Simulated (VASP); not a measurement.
# CsGeI3 (P1) in VASP: single point with r2SCAN

Aim: the single point of CsGeI3 with r2SCAN.

Program: VASP 6.6.1. These are calculated values, not measurements. Logs are shortened: lines on timing, memory, paths and dates and some standing lists are left out, and cuts for length are marked.

## 1. The cell of the first run

The typed cell holds 5 atoms: a = 6.100 Å, b = 6.100 Å, c = 6.100 Å, α = 87.78°, β = 87.78°, γ = 87.78°.

## 2. Single point, r2SCAN

File POSCAR:

```
CsGeI3
1.0
    4.2290351873      2.4416346038      3.6559314561
   -4.2290351873      2.4416346038      3.6559314561
    0.0000000000     -4.8832692076      3.6559314561
Cs Ge I
1 1 3
Direct
    0.0094021923      0.0121541203      0.0110621873
    0.5460819356      0.5448875733      0.5504871410
    0.5033322377      0.9936956204      0.5028031256
    0.5086844601      0.5070734544      0.9954936880
    0.9945022390      0.5035512519      0.5039624352
```

File INCAR.step1:

```
SYSTEM = CsGeI3
ALGO = Normal ; EDIFF = 1E-5
ENCUT = 450 ; GGA = PE
GGA_COMPAT = .False. ; ISMEAR = -1
LASPH = .True. ; LCHARG = .False.
LREAL = .False. ; LWAVE = .True.
NBANDS = 30 ; NELM = 120
PREC = Accurate ; SIGMA = 0.02
```

File INCAR.step2:

```
SYSTEM = CsGeI3
ALGO = Normal ; EDIFF = 1E-6
ENCUT = 450 ; GGA_COMPAT = .False.
ISIF = 2 ; ISMEAR = -1
ISTART = 1 ; LASPH = .True.
LCHARG = .False. ; LMIXTAU = .True.
LREAL = .False. ; LWAVE = .False.
METAGGA = R2SCAN ; NBANDS = 30
NELM = 120 ; PREC = Accurate
SIGMA = 0.02
```

File KPOINTS:

```
k-points
0
Gamma
  2 2 2
  0 0 0
```

Potentials or basis: VASP PAW PBE potentials, release 64 (Cs_sv, Ge_d, I).

Command:

```sh
cat potpaw_PBE.64/Cs_sv/POTCAR potpaw_PBE.64/Ge_d/POTCAR potpaw_PBE.64/I/POTCAR > POTCAR
cp INCAR.step1 INCAR
mpirun -np 1 vasp_std > vasp.out
cp INCAR.step2 INCAR
mpirun -np 1 vasp_std > vasp.out
```

OUTCAR:

```text
SYSTEM = CsGeI3
   EDIFF = 1E-6
   ENCUT = 450
   ISIF = 2
   ISMEAR = -1
   ISTART = 1
   LASPH = .True.
   LREAL = .False.
   METAGGA = R2SCAN
   NELM = 120
   PREC = Accurate

 ion  position               nearest neighbor table
   1  0.009  0.012  0.011-
   2  0.546  0.545  0.550-   4 2.72   5 2.74   3 2.75
   3  0.503  0.994  0.503-   2 2.75
   4  0.509  0.507  0.995-   2 2.72
   5  0.995  0.504  0.504-   2 2.74

  LATTYP: Found a trigonal (rhomboedric) cell.
 ALAT       =     6.1001764700
 COS(alpha) =     0.0387689402

  Lattice vectors:

 A1 = (   4.2290351873,   2.4416346038,   3.6559314561)
 A2 = (  -4.2290351873,   2.4416346038,   3.6559314561)
 A3 = (   0.0000000000,  -4.8832692076,   3.6559314561)

Analysis of symmetry for initial positions (statically):
=====================================================================
 Subroutine PRICEL returns:
 Original cell was already a primitive cell.

 Routine SETGRP: Setting up the symmetry group for a
 trigonal (rhombohedral) supercell.

 Subroutine GETGRP returns: Found  1 space group operations
 (whereof  1 operations were pure point group operations)
 out of a pool of 12 trial point group operations.

The static configuration has the point symmetry C_1 .

Analysis of symmetry for dynamics (positions and initial velocities):
=====================================================================
 Subroutine PRICEL returns:
 Original cell was already a primitive cell.

 Routine SETGRP: Setting up the symmetry group for a
 trigonal (rhombohedral) supercell.

 Subroutine GETGRP returns: Found  1 space group operations
 (whereof  1 operations were pure point group operations)
 out of a pool of 12 trial point group operations.

The dynamic configuration has the point symmetry C_1 .

 Subroutine INISYM returns: Found  1 space group operations
 (whereof  1 operations are pure point group operations),
 and found     1 'primitive' translations

----------------------------------------------------------------------------------------

                                     Primitive cell

  volume of cell :     226.5016

  direct lattice vectors                    reciprocal lattice vectors
     4.229035187  2.441634604  3.655931456     0.118230277  0.068260282  0.091176035
    -4.229035187  2.441634604  3.655931456    -0.118230277  0.068260282  0.091176035
     0.000000000 -4.883269208  3.655931456     0.000000000 -0.136520564  0.091176035

  length of vectors
     6.100176470  6.100176470  6.100176470     0.164167395  0.164167395  0.164167395

  position of ions in fractional coordinates (direct lattice)
     0.009402192  0.012154120  0.011062187
     0.546081936  0.544887573  0.550487141
     0.503332238  0.993695620  0.502803126
     0.508684460  0.507073454  0.995493688
     0.994502239  0.503551252  0.503962435

  ion indices of the primitive-cell ions
   primitive index   ion index
                 1           1
                 2           2
                 3           3
                 4           4
                 5           5

----------------------------------------------------------------------------------------

 KPOINTS: k-points

Automatic generation of k-mesh.
 Grid dimensions read from file:
 generate k-points for:    2    2    2

 Generating k-lattice:

  Cartesian coordinates                     Fractional coordinates (reciprocal lattice)
     0.059115138  0.034130141  0.045588017     0.500000000 -0.000000000 -0.000000000
    -0.059115138  0.034130141  0.045588017    -0.000000000  0.500000000 -0.000000000
     0.000000000 -0.068260282  0.045588017    -0.000000000 -0.000000000  0.500000000

  Length of vectors
     0.082083698  0.082083698  0.082083698

  Shift w.r.t. Gamma in fractional coordinates (k-lattice)
     0.000000000  0.000000000  0.000000000

 Subroutine IBZKPT returns following result:
 ===========================================

 Found      8 irreducible k-points:

 Following reciprocal coordinates:
            Coordinates               Weight
  0.000000  0.000000  0.000000      1.000000
  0.500000 -0.000000  0.000000      1.000000
 -0.000000  0.500000  0.000000      1.000000
  0.000000  0.000000  0.500000      1.000000
  0.500000  0.500000  0.000000      1.000000
  0.500000  0.000000  0.500000      1.000000
  0.000000  0.500000  0.500000      1.000000
  0.500000  0.500000  0.500000      1.000000
   k-points           NKPTS =      8   k-points in BZ     NKDIM =      8   number of bands    NBANDS=     30
   number of dos      NEDOS =    301   number of ions     NIONS =      5
   total plane-waves  NPLWV =  74088
   dimension x,y,z NGX =    42 NGY =   42 NGZ =   42
   dimension x,y,z NGXF=    84 NGYF=   84 NGZF=   84
   ions per type =               1   1   3
   NGX,Y,Z   is equivalent  to a cutoff of  11.45, 11.45, 11.45 a.u.
   NGXF,Y,Z  is equivalent  to a cutoff of  22.89, 22.89, 22.89 a.u.
 SYSTEM =  CsGeI3
   PREC   = accura    normal or accurate (medium, high low for compatibility)
   ISTART =      1    job   : 0-new  1-cont  2-samecut
   ICHARG =      0    charge: 1-file 2-atom 10-const
   ISPIN  =      1    spin polarized calculation?
   LNONCOLLINEAR =      F non collinear calculations
   LSORBIT =      F    spin-orbit coupling
   LASPH  =      T    aspherical Exc in radial PAW
   ENCUT  =  450.0 eV  33.07 Ry    5.75 a.u.  10.55 10.55 10.55*2*pi/ulx,y,z
   NELM   =    120;   NELMIN=  2; NELMDL=  0     # of ELM steps
   EDIFF  = 0.1E-05   stopping-criterion for ELM
   LREAL  =      F    real-space projection
   EDIFFG = 0.1E-04   stopping-criterion for IOM
   NSW    =      0    number of steps for IOM
   IBRION =     -1    ionic relax: 0-MD 1-quasi-New 2-CG
   NFREE  =      0    steps in history (QN), initial steepest desc. (CG)
   ISIF   =      2    stress and relaxation
   ISYM   =      2    0-nonsym 1-usesym 2-fastsym
   POTIM  = 0.5000    time-step for ionic-motion
   TEBEG  =    0.0;   TEEND  =   0.0 temperature during run
   PSTRESS=    0.0 pullay stress
   NELECT =      44.0000    total number of electrons
   NUPDOWN=      -1.0000    fix difference up-down
   EMIN   =  10.00;   EMAX   =-10.00  energy-range for DOS
   EFERMI =   0.00;   METHOD = LEGACY
   ISMEAR =    -1;   SIGMA  =   0.02  broadening in eV -4-tet -1-fermi 0-gaus
   EFERMI_NEDOS =   21; number of points for ismear=-14 and -15
   IALGO  =     38    algorithm
   IMIX   =      4    mixing-type and parameters
     AMIX     =   0.40;   BMIX     =  1.00
     AMIX_MAG =   1.60;   BMIX_MAG =  1.00
  volume/ion in A,a.u.               =      45.30       305.70
  Fermi-wavevector in a.u.,A,eV,Ry     =   0.948132  1.791709 12.231006  0.898954
  Thomas-Fermi vector in A             =   2.076291
   LORBIT       =      0    0 simple, 1 ext, 2 COOP (PROOUT), +10 PAW based schemes
   METAGGA = R2SCAN    functional components
   LHFCALC =     F    Hartree Fock is set to
   AEXX    =    0.0000 exact exchange contribution
   IVDW    =     0    specifies the selected vdW correction
   LEPSILON=     F    determine dielectric tensor
   LRPA    =     F    only Hartree local field effects (RPA)
 non-spin polarized calculation
  energy-cutoff  :      450.00
  volume of cell :      226.50
 maximum number of plane-waves:      4927
   NGX = 21   NGY = 21   NGZ = 21

 number of electron      43.9999994 magnetization

 Free energy of the ion-electron system (eV)
  ---------------------------------------------------
  ext. energy  EPLUGINS =         0.00000000
  ---------------------------------------------------
  free energy    TOTEN  =      -116.70200917 eV

  energy without entropy =     -116.70200917  energy(sigma->0) =     -116.70200917

 E-fermi :   2.3883     XC(G=0):  -8.0011

 val. band max:        1.8490179093   @ k =   0.5000   0.5000   0.5000
 cond. band min:       3.1103540345   @ k =   0.5000   0.5000   0.5000
 fundamental gap:      1.2613361251
 Fermi energy:         2.3883324027

 k-point     1 :       0.0000    0.0000    0.0000
  band No.  band energies     occupation
      1     -23.6219      2.00000
      2     -23.6197      2.00000
      3     -23.6014      2.00000
      4     -23.5993      2.00000
      5     -23.5917      2.00000
      6     -20.3776      2.00000
[... 22 lines left out ...]
     29       7.3287      0.00000
     30       7.3627      0.00000

 k-point     2 :       0.5000   -0.0000    0.0000
  band No.  band energies     occupation
      1     -23.6217      2.00000
      2     -23.6196      2.00000
      3     -23.6015      2.00000
      4     -23.5993      2.00000
      5     -23.5917      2.00000
      6     -20.3770      2.00000
[... 22 lines left out ...]
     29       7.2102      0.00000
     30       8.0868      0.00000

 k-point     3 :      -0.0000    0.5000    0.0000
  band No.  band energies     occupation
      1     -23.6217      2.00000
      2     -23.6197      2.00000
      3     -23.6015      2.00000
      4     -23.5993      2.00000
      5     -23.5917      2.00000
      6     -20.3770      2.00000
[... 22 lines left out ...]
     29       7.2106      0.00000
     30       8.0831      0.00000

 k-point     4 :       0.0000    0.0000    0.5000
  band No.  band energies     occupation
      1     -23.6219      2.00000
      2     -23.6195      2.00000
      3     -23.6014      2.00000
      4     -23.5993      2.00000
      5     -23.5917      2.00000
      6     -20.3770      2.00000
[... 22 lines left out ...]
     29       7.2076      0.00000
     30       8.0546      0.00000

 k-point     5 :       0.5000    0.5000    0.0000
  band No.  band energies     occupation
      1     -23.6215      2.00000
      2     -23.6196      2.00000
      3     -23.6014      2.00000
      4     -23.5992      2.00000
      5     -23.5917      2.00000
      6     -20.3764      2.00000
[... 22 lines left out ...]
     29       8.2180      0.00000
     30       8.2609      0.00000

 k-point     6 :       0.5000    0.0000    0.5000
  band No.  band energies     occupation
      1     -23.6217      2.00000
      2     -23.6194      2.00000
      3     -23.6014      2.00000
      4     -23.5993      2.00000
      5     -23.5917      2.00000
      6     -20.3764      2.00000
[... 22 lines left out ...]
     29       8.2232      0.00000
     30       8.2772      0.00000

 k-point     7 :       0.0000    0.5000    0.5000
  band No.  band energies     occupation
      1     -23.6217      2.00000
      2     -23.6195      2.00000
      3     -23.6014      2.00000
      4     -23.5993      2.00000
      5     -23.5917      2.00000
      6     -20.3764      2.00000
[... 22 lines left out ...]
     29       8.2162      0.00000
     30       8.2752      0.00000

 k-point     8 :       0.5000    0.5000    0.5000
  band No.  band energies     occupation
      1     -23.6216      2.00000
      2     -23.6194      2.00000
      3     -23.6014      2.00000
      4     -23.5993      2.00000
      5     -23.5918      2.00000
      6     -20.3759      2.00000
[... 22 lines left out ...]
     29       7.0433      0.00000
     30       8.2212      0.00000

------------------------ aborting loop because EDIFF is reached ----------------------------------------

  FORCE on cell =-STRESS in cart. coord.  units (eV):
  Direction    XX          YY          ZZ          XY          YZ          ZX
  --------------------------------------------------------------------------------------
  -------------------------------------------------------------------------------------
  Total        1.1608999      1.3430692      1.7578277      0.0188162     -0.1459598      0.0129401
  in kB        8.2117193      9.5003083     12.4341365      0.1330980     -1.0324581      0.0915330
  external PRESSURE =      10.0487214 kB  Pullay stress =       0.0000000 kB

 VOLUME and BASIS-vectors are now :
 -----------------------------------------------------------------------------
  energy-cutoff  :      450.00
  volume of cell :      226.50
      direct lattice vectors                 reciprocal lattice vectors
     4.229035187  2.441634604  3.655931456     0.118230277  0.068260282  0.091176035
    -4.229035187  2.441634604  3.655931456    -0.118230277  0.068260282  0.091176035
     0.000000000 -4.883269208  3.655931456     0.000000000 -0.136520564  0.091176035

 POSITION                                       TOTAL-FORCE (eV/Angst)
 -----------------------------------------------------------------------------------
     -0.01164     -0.00139      0.11925         0.006432     -0.004289      0.000121
      0.00505     -0.02443      6.00105        -0.003270      0.053627      0.618036
     -2.07376      1.19987      7.31125         0.131513     -0.077531     -0.222184
      0.00681     -2.38115      7.35300        -0.004118      0.100113     -0.175810
      2.07625      1.19672      7.31923        -0.130557     -0.071920     -0.220163
 -----------------------------------------------------------------------------------
    total drift:                               -0.000180      0.012102      0.005057

  FREE ENERGIE OF THE ION-ELECTRON SYSTEM (eV)
  ---------------------------------------------------
  free  energy   TOTEN  =      -116.7020091679 eV

  energy  without entropy=     -116.7020091679  energy(sigma->0) =     -116.70200917
```

Wall time 5.1 min (1 thread of Intel Xeon 8481C, shared host); peak memory 0.29 GiB.

What came out:

```yaml
Free_energy: -116.7020 eV
Pressure: 1.0 GPa
Largest_force: 0.620 eV/Å
Band_gap_on_the_k_mesh: 1.26 eV
```

Forces in eV/Å, atoms in the order of the input:
```
Cs   0.006 -0.004  0.000
Ge  -0.003  0.054  0.618
I    0.132 -0.078 -0.222
I   -0.004  0.100 -0.176
I   -0.131 -0.072 -0.220
```

Levels at points of the mesh, in eV from the valence-band top:
```
           k point  band 20  band 21  band 22  band 23  band 24  band 25
(0.00, 0.00, 0.00)    -1.59    -1.58    -1.56     3.43     3.62     4.03
(0.50, 0.00, 0.00)    -1.90    -1.70    -1.12     2.12     4.16     5.01
(0.00, 0.50, 0.00)    -1.90    -1.70    -1.11     2.13     4.19     5.01
(0.00, 0.00, 0.50)    -1.88    -1.67    -1.20     2.14     4.16     4.93
(0.50, 0.50, 0.00)    -2.02    -1.15    -0.51     1.71     2.09     4.79
(0.50, 0.00, 0.50)    -2.00    -1.17    -0.56     1.71     2.11     4.65
(0.00, 0.50, 0.50)    -2.00    -1.17    -0.55     1.71     2.11     4.67
(0.50, 0.50, 0.50)    -1.15    -1.13     0.00     1.26     1.72     1.75
```

Caveat: the k points lie up to 0.52 Å⁻¹ apart; the atoms stand as in a frame of molecular dynamics; the PAW data sets were made with another functional, which shifts forces and pressure a little; spin-orbit coupling is left out, which moves the levels of the heavy elements.
